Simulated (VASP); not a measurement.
# BaIrO3 (Pm-3m) in VASP: notebook, part 2 of 2

VASP 6.6.1. The steps go on from the part before.

## (4) Single point, r2SCAN (12.65 Å³/atom)

This run uses another cell than the first one, of 12.65 Å³/atom.

POSCAR reads:

```
BaIrO3
1.0
    3.9843586303      0.0000000000      0.0000000000
    0.0000000000      3.9843586303      0.0000000000
    0.0000000000      0.0000000000      3.9843586303
Ba Ir O
1 1 3
Direct
    0.5000000000      0.5000000000      0.5000000000
    0.0000000000      0.0000000000      0.0000000000
    0.5000000000      0.0000000000      0.0000000000
    0.0000000000      0.5000000000      0.0000000000
    0.0000000000      0.0000000000      0.5000000000
```

INCAR.step1 reads:

```
SYSTEM = BaIrO3
PREC     = Accurate       ! precision mode
ENCUT    = 770            ! plane-wave cutoff, eV
ISMEAR   = 0              ! smearing method
SIGMA    = 0.1            ! smearing width, eV
LREAL    = .FALSE.        ! projectors in reciprocal space
LASPH    = .TRUE.         ! aspherical terms in the spheres
NELM     = 120            ! most SCF steps
NBANDS   = 30             ! bands
GGA      = PE             ! functional
ALGO     = Normal         ! electronic algorithm
EDIFF    = 1E-5           ! SCF threshold, eV
LWAVE    = .TRUE.         ! write WAVECAR
LCHARG   = .FALSE.        ! write CHGCAR
GGA_COMPAT= .FALSE.
```

INCAR.step2 reads:

```
SYSTEM = BaIrO3
PREC     = Accurate       ! precision mode
ENCUT    = 770            ! plane-wave cutoff, eV
EDIFF    = 1E-6           ! SCF threshold, eV
ISMEAR   = 0              ! smearing method
SIGMA    = 0.1            ! smearing width, eV
LREAL    = .FALSE.        ! projectors in reciprocal space
LASPH    = .TRUE.         ! aspherical terms in the spheres
NELM     = 120            ! most SCF steps
ALGO     = Normal         ! electronic algorithm
ISIF     = 2              ! what is computed and relaxed
LWAVE    = .FALSE.        ! write WAVECAR
LCHARG   = .FALSE.        ! write CHGCAR
METAGGA  = R2SCAN         ! meta-GGA
LMIXTAU  = .TRUE.       
NBANDS   = 30             ! bands
ISTART   = 1            
GGA_COMPAT= .FALSE.
```

KPOINTS reads:

```
regular mesh
0
G
  10 10 10
  0 0 0
```

Potentials or basis: VASP PAW PBE potentials, release 64 (Ba_sv, Ir_sv_GW, O).

The run is started by

```
cat potpaw_PBE.64/Ba_sv/POTCAR potpaw_PBE.64/Ir_sv_GW/POTCAR potpaw_PBE.64/O/POTCAR > POTCAR
cp INCAR.step1 INCAR
mpirun -np 1 vasp_std > vasp.out
cp INCAR.step2 INCAR
mpirun -np 1 vasp_std > vasp.out
```

OUTCAR:

```text
SYSTEM = BaIrO3
   PREC = Accurate
   ENCUT = 770
   EDIFF = 1E-6
   ISMEAR = 0
   LREAL = .FALSE.
   LASPH = .TRUE.
   NELM = 120
   ISIF = 2
   METAGGA = R2SCAN
   ISTART = 1

 ion  position               nearest neighbor table
   1  0.500  0.500  0.500-   3 2.82   4 2.82   5 2.82   3 2.82   4 2.82   3 2.82   5 2.82   3 2.82
                             4 2.82   5 2.82   4 2.82   5 2.82   2 3.45   2 3.45   2 3.45   2 3.45
   2  0.000  0.000  0.000-   3 1.99   4 1.99   5 1.99   5 1.99   4 1.99   3 1.99   1 3.45   1 3.45
                             1 3.45   1 3.45   1 3.45   1 3.45   1 3.45   1 3.45
   3  0.500  0.000  0.000-   2 1.99   2 1.99   1 2.82   1 2.82   1 2.82   1 2.82
   4  0.000  0.500  0.000-   2 1.99   2 1.99   1 2.82   1 2.82   1 2.82   1 2.82
   5  0.000  0.000  0.500-   2 1.99   2 1.99   1 2.82   1 2.82   1 2.82   1 2.82

  LATTYP: Found a simple cubic cell.
 ALAT       =     3.9843586303

  Lattice vectors:

 A1 = (   3.9843586303,   0.0000000000,   0.0000000000)
 A2 = (   0.0000000000,   3.9843586303,   0.0000000000)
 A3 = (   0.0000000000,   0.0000000000,   3.9843586303)

Analysis of symmetry for initial positions (statically):
=====================================================================
 Subroutine PRICEL returns:
 Original cell was already a primitive cell.

 Routine SETGRP: Setting up the symmetry group for a
 simple cubic supercell.

 Subroutine GETGRP returns: Found 48 space group operations
 (whereof 48 operations were pure point group operations)
 out of a pool of 48 trial point group operations.

The static configuration has the point symmetry O_h .

Analysis of symmetry for dynamics (positions and initial velocities):
=====================================================================
 Subroutine PRICEL returns:
 Original cell was already a primitive cell.

 Routine SETGRP: Setting up the symmetry group for a
 simple cubic supercell.

 Subroutine GETGRP returns: Found 48 space group operations
 (whereof 48 operations were pure point group operations)
 out of a pool of 48 trial point group operations.

The dynamic configuration has the point symmetry O_h .

 Subroutine INISYM returns: Found 48 space group operations
 (whereof 48 operations are pure point group operations),
 and found     1 'primitive' translations

----------------------------------------------------------------------------------------

                                     Primitive cell

  volume of cell :      63.2521

  direct lattice vectors                    reciprocal lattice vectors
     3.984358630  0.000000000  0.000000000     0.250981423  0.000000000  0.000000000
     0.000000000  3.984358630  0.000000000     0.000000000  0.250981423  0.000000000
     0.000000000  0.000000000  3.984358630     0.000000000  0.000000000  0.250981423

  length of vectors
     3.984358630  3.984358630  3.984358630     0.250981423  0.250981423  0.250981423

  position of ions in fractional coordinates (direct lattice)
     0.500000000  0.500000000  0.500000000
     0.000000000  0.000000000  0.000000000
     0.500000000  0.000000000  0.000000000
     0.000000000  0.500000000  0.000000000
     0.000000000  0.000000000  0.500000000

  ion indices of the primitive-cell ions
   primitive index   ion index
                 1           1
[... 32 lines left out ...]
            Coordinates               Weight
  0.000000  0.000000  0.000000      1.000000
  0.100000  0.000000  0.000000      6.000000
  0.200000  0.000000  0.000000      6.000000
  0.300000  0.000000  0.000000      6.000000
  0.400000  0.000000  0.000000      6.000000
  0.500000  0.000000  0.000000      3.000000
[... 16 lines left out ...]
  0.200000  0.100000  0.100000     24.000000
  0.300000  0.100000  0.100000     24.000000
 [... further k-points ...]
   k-points           NKPTS =     56   k-points in BZ     NKDIM =     56   number of bands    NBANDS=     30
   number of dos      NEDOS =    301   number of ions     NIONS =      5
   total plane-waves  NPLWV =  46656
   dimension x,y,z NGX =    36 NGY =   36 NGZ =   36
   dimension x,y,z NGXF=    72 NGYF=   72 NGZF=   72
   ions per type =               1   1   3
   NGX,Y,Z   is equivalent  to a cutoff of  15.02, 15.02, 15.02 a.u.
   NGXF,Y,Z  is equivalent  to a cutoff of  30.04, 30.04, 30.04 a.u.
 SYSTEM =  BaIrO3
   PREC   = accura    normal or accurate (medium, high low for compatibility)
   ISTART =      1    job   : 0-new  1-cont  2-samecut
   ICHARG =      0    charge: 1-file 2-atom 10-const
   ISPIN  =      1    spin polarized calculation?
   LNONCOLLINEAR =      F non collinear calculations
   LSORBIT =      F    spin-orbit coupling
   LASPH  =      T    aspherical Exc in radial PAW
   ENCUT  =  770.0 eV  56.59 Ry    7.52 a.u.   9.01  9.01  9.01*2*pi/ulx,y,z
   NELM   =    120;   NELMIN=  2; NELMDL=  0     # of ELM steps
   EDIFF  = 0.1E-05   stopping-criterion for ELM
   LREAL  =      F    real-space projection
   EDIFFG = 0.1E-04   stopping-criterion for IOM
   NSW    =      0    number of steps for IOM
   IBRION =     -1    ionic relax: 0-MD 1-quasi-New 2-CG
   NFREE  =      0    steps in history (QN), initial steepest desc. (CG)
   ISIF   =      2    stress and relaxation
   ISYM   =      2    0-nonsym 1-usesym 2-fastsym
   POTIM  = 0.5000    time-step for ionic-motion
   TEBEG  =    0.0;   TEEND  =   0.0 temperature during run
   PSTRESS=    0.0 pullay stress
   NELECT =      45.0000    total number of electrons
   NUPDOWN=      -1.0000    fix difference up-down
   EMIN   =  10.00;   EMAX   =-10.00  energy-range for DOS
   EFERMI =   0.00;   METHOD = LEGACY
   ISMEAR =     0;   SIGMA  =   0.10  broadening in eV -4-tet -1-fermi 0-gaus
   EFERMI_NEDOS =   21; number of points for ismear=-14 and -15
   IALGO  =     38    algorithm
   IMIX   =      4    mixing-type and parameters
     AMIX     =   0.40;   BMIX     =  1.00
     AMIX_MAG =   1.60;   BMIX_MAG =  1.00
  volume/ion in A,a.u.               =      12.65        85.37
  Fermi-wavevector in a.u.,A,eV,Ry     =   1.461461  2.761761 29.060254  2.135868
  Thomas-Fermi vector in A             =   2.577790
   LORBIT       =      0    0 simple, 1 ext, 2 COOP (PROOUT), +10 PAW based schemes
   METAGGA = R2SCAN    functional components
   LHFCALC =     F    Hartree Fock is set to
   AEXX    =    0.0000 exact exchange contribution
   IVDW    =     0    specifies the selected vdW correction
   LEPSILON=     F    determine dielectric tensor
   LRPA    =     F    only Hartree local field effects (RPA)
 non-spin polarized calculation
 Gauss-broadening in eV      SIGMA  =   0.10
  energy-cutoff  :      770.00
  volume of cell :       63.25
 maximum number of plane-waves:      3112
   NGX = 19   NGY = 19   NGZ = 19

 number of electron      45.0000006 magnetization

 Free energy of the ion-electron system (eV)
  ---------------------------------------------------
  ext. energy  EPLUGINS =         0.00000000
  ---------------------------------------------------
  free energy    TOTEN  =      -105.73954718 eV

  energy without entropy =     -105.72438955  energy(sigma->0) =     -105.73196837

 E-fermi :   5.9487     XC(G=0): -12.5328

 val. band max:        5.9316725968   @ k =   0.5000   0.0000   0.0000
 cond. band min:       5.9570156052   @ k =   0.4000   0.4000   0.0000
 fundamental gap:      0.0253430084
 Fermi energy:         5.9486916330

 k-point     1 :       0.0000    0.0000    0.0000
  band No.  band energies     occupation
      1     -89.8536      2.00000
      2     -46.0353      2.00000
      3     -46.0353      2.00000
      4     -46.0352      2.00000
      5     -21.3386      2.00000
      6     -14.6393      2.00000
[... 781 lines left out ...]
     29      13.6076      0.00000
     30      14.0710      0.00000

 [... further k-points ...]

------------------------ aborting loop because EDIFF is reached ----------------------------------------

  FORCE on cell =-STRESS in cart. coord.  units (eV):
  Direction    XX          YY          ZZ          XY          YZ          ZX
  --------------------------------------------------------------------------------------
  -------------------------------------------------------------------------------------
  Total        3.0562216      3.0562216      3.0562216      0.0000000     -0.0000000      0.0000000
  in kB       77.4141156     77.4141156     77.4141156      0.0000000     -0.0000000      0.0000000
  external PRESSURE =      77.4141156 kB  Pullay stress =       0.0000000 kB

 VOLUME and BASIS-vectors are now :
 -----------------------------------------------------------------------------
  energy-cutoff  :      770.00
  volume of cell :       63.25
      direct lattice vectors                 reciprocal lattice vectors
     3.984358630  0.000000000  0.000000000     0.250981423  0.000000000  0.000000000
     0.000000000  3.984358630  0.000000000     0.000000000  0.250981423  0.000000000
     0.000000000  0.000000000  3.984358630     0.000000000  0.000000000  0.250981423

 POSITION                                       TOTAL-FORCE (eV/Angst)
 -----------------------------------------------------------------------------------
      1.99218      1.99218      1.99218         0.000000      0.000000      0.000000
      0.00000      0.00000      0.00000         0.000000      0.000000      0.000000
      1.99218      0.00000      0.00000         0.000000      0.000000      0.000000
      0.00000      1.99218      0.00000         0.000000      0.000000      0.000000
      0.00000      0.00000      1.99218         0.000000      0.000000      0.000000
 -----------------------------------------------------------------------------------
    total drift:                                0.000000      0.000000     -0.000000

  FREE ENERGIE OF THE ION-ELECTRON SYSTEM (eV)
  ---------------------------------------------------
  free  energy   TOTEN  =      -105.7395471828 eV

  energy  without entropy=     -105.7243895510  energy(sigma->0) =     -105.73196837
```

Run time: 6.2 min. Hardware: 1 thread of Intel Xeon Platinum 8259CL at 2.50GHz (Skylake/Cascade Lake), shared host; peak memory 0.37 GiB.

Results:

| Quantity | Value |
| --- | --- |
| Free energy | -105.7395 eV |
| Pressure | 7.7 GPa |
| Band gap on the k mesh | zero (an odd number of electrons rules out a gap without spin polarisation) |

Levels at points of the mesh, in eV from the Fermi level:
```csv
k point,band 19,band 20,band 21,band 22,band 23,band 24,band 25,band 26,band 27,band 28
"(0.00, 0.00, 0.00)",-3.32,-3.32,-2.51,-2.51,-2.51,-0.03,-0.03,3.76,3.76,5.42
"(0.50, 0.00, 0.00)",-3.36,-3.21,-3.21,-0.16,-0.16,-0.02,2.83,5.80,6.45,7.03
"(0.50, 0.50, 0.00)",-3.05,-2.24,-0.28,-0.28,0.22,1.21,6.44,6.64,7.01,8.86
"(0.50, 0.50, 0.50)",-2.15,-2.15,0.73,0.73,0.73,5.39,5.39,5.39,6.44,6.44
```

Caveat: the cell stands under pressure; the PAW data sets were made with another functional, which shifts forces and pressure a little; spin-orbit coupling is left out, which moves the levels of the heavy elements; an odd number of electrons without spin polarisation forces a metal; a magnetic or distorted state may lie lower.

## (5) Single point, r2SCAN

This run uses another cell than the first one, of 13.04 Å³/atom.

Edit POSCAR of step 4 so:

```diff
@@ -2,5 +2,5 @@
 1.0
-    3.9843586303      0.0000000000      0.0000000000
-    0.0000000000      3.9843586303      0.0000000000
-    0.0000000000      0.0000000000      3.9843586303
+    4.0250181592      0.0000000000      0.0000000000
+    0.0000000000      4.0250181592      0.0000000000
+    0.0000000000      0.0000000000      4.0250181592
 Ba Ir O
```

INCAR.step1 reads:

```
SYSTEM = BaIrO3
PREC     = Accurate       ! precision mode
ENCUT    = 770            ! plane-wave cutoff, eV
ISMEAR   = 0              ! smearing method
SIGMA    = 0.1            ! smearing width, eV
LREAL    = .False.        ! projectors in reciprocal space
LASPH    = .True.         ! aspherical terms in the spheres
NELM     = 120            ! most SCF steps
NBANDS   = 30             ! bands
GGA      = PE             ! functional
ALGO     = Normal         ! electronic algorithm
EDIFF    = 1E-5           ! SCF threshold, eV
LWAVE    = .True.         ! write WAVECAR
LCHARG   = .False.        ! write CHGCAR
GGA_COMPAT= .False.
```

INCAR.step2 reads:

```
SYSTEM = BaIrO3
PREC     = Accurate       ! precision mode
ENCUT    = 770            ! plane-wave cutoff, eV
EDIFF    = 1E-6           ! SCF threshold, eV
ISMEAR   = 0              ! smearing method
SIGMA    = 0.1            ! smearing width, eV
LREAL    = .False.        ! projectors in reciprocal space
LASPH    = .True.         ! aspherical terms in the spheres
NELM     = 120            ! most SCF steps
ALGO     = Normal         ! electronic algorithm
ISIF     = 2              ! what is computed and relaxed
LWAVE    = .False.        ! write WAVECAR
LCHARG   = .False.        ! write CHGCAR
METAGGA  = R2SCAN         ! meta-GGA
LMIXTAU  = .True.       
NBANDS   = 30             ! bands
ISTART   = 1            
GGA_COMPAT= .False.
```

KPOINTS reads:

```
regular mesh
0
Gamma
  10 10 10
  0 0 0
```

The run is started by

```
cat potpaw_PBE.64/Ba_sv/POTCAR potpaw_PBE.64/Ir_sv_GW/POTCAR potpaw_PBE.64/O/POTCAR > POTCAR
cp INCAR.step1 INCAR
mpirun -np 1 vasp_std > vasp.out
cp INCAR.step2 INCAR
mpirun -np 1 vasp_std > vasp.out
```

Wall time 5.8 min (1 thread of Intel Xeon Platinum 8375C at 2.90GHz (Ice Lake), shared host); peak memory 0.37 GiB.

It converged, with:

| Property | Result |
| --- | --- |
| Free energy | -105.7969 eV |
| Pressure | 1.4 GPa |
| Band gap on the k mesh | zero (an odd number of electrons rules out a gap without spin polarisation) |

Levels at points of the mesh, in eV from the Fermi level:
```csv
k point,band 21,band 22,band 23,band 24,band 25,band 26
"(0.00, 0.00, 0.00)",-2.39,-2.39,-2.39,-0.09,-0.09,3.86
"(0.50, 0.00, 0.00)",-3.04,-0.14,-0.14,-0.08,2.65,5.81
"(0.50, 0.50, 0.00)",-0.25,-0.25,0.21,1.09,6.18,6.59
"(0.50, 0.50, 0.50)",0.69,0.69,0.69,5.40,5.40,5.40
```

Caveat: the PAW data sets were made with another functional, which shifts forces and pressure a little; spin-orbit coupling is left out, which moves the levels of the heavy elements; an odd number of electrons without spin polarisation forces a metal; a magnetic or distorted state may lie lower.

## (6) Overview

```tsv
cell	gap on the mesh (eV)	pressure (GPa)
a = 4.065 Å, 5 atoms	none	-3.9
a = 4.104 Å, 5 atoms	none	-8.4
a = 3.984 Å, 5 atoms	none	7.7
a = 4.025 Å, 5 atoms	none	1.4
```

Alike in all rows: task single point; level r2SCAN; potentials or basis VASP PAW PBE potentials, release 64 (Ba_sv, Ir_sv_GW, O); no spin polarisation; k mesh 10 × 10 × 10; cutoff (eV) 770; smearing gaussian 0.1 eV.

Caveats: the PAW data sets were made with another functional, which shifts forces and pressure a little; spin-orbit coupling is left out, which moves the levels of the heavy elements; an odd number of electrons without spin polarisation forces a metal; a magnetic or distorted state may lie lower; the cell stands under tension (at least some runs); the cell stands under pressure (at least some runs).

Total energies depend on the potentials used, so only differences within one code and one set of settings carry meaning.

The gap in the log of VASP goes by the Fermi energy; the results here count the filled bands.